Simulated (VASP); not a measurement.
HfRe2, 3 atoms in the cell. Symmetry: I4/mmm, No. 139, tetragonal system. Conventional cell: a = 3.866 Å, b = 3.866 Å, c = 8.956 Å, α = 90.00°, β = 90.00°, γ = 90.00°. Hf (site symmetry 4/mmm) has 10 Re at 3.06 to 3.11 Å as nearest neighbours. Re (site symmetry 4mm) is surrounded by 1 Re at 2.75 Å and 5 Hf at 3.06 to 3.11 Å. The cell comes from a database or a generator and needn't be the stable form of this composition. The cell isn't the ideal one: Au replaced by Re, lengths x 1.040, strained and moved within the space group.

* Program: VASP 6.6.1
* Task: single point
* Functional: PBE
* Potentials or basis: VASP PAW PBE potentials, release 64 (Hf_pv, Re)
* Cutoff: 520 eV
* k mesh: 6 × 6 × 6
* Occupations: gaussian, width 0.1 eV
* Spin: no spin polarisation
* Dipole correction: no
* Further INCAR settings: ALGO = Normal; EDIFF = 1e-07; NBANDS = 19

Potentials or basis: VASP PAW PBE potentials, release 64 (Hf_pv, Re).

The run is started by

```console
$ cat potpaw_PBE.64/Hf_pv/POTCAR potpaw_PBE.64/Re/POTCAR > POTCAR
$ mpirun -np 1 vasp_std > vasp.out
```

Hardware: 1 thread of Intel(R) Xeon(R) Platinum 8488C (Sapphire Rapids) (shared host).

Question: Estimate the wall time of this run.

Answer: It took 72 s on 1 thread of Intel(R) Xeon(R) Platinum 8488C (Sapphire Rapids), with other jobs on the host, peak memory 0.25 GiB. Counts: scf iterations 14, k points 30.
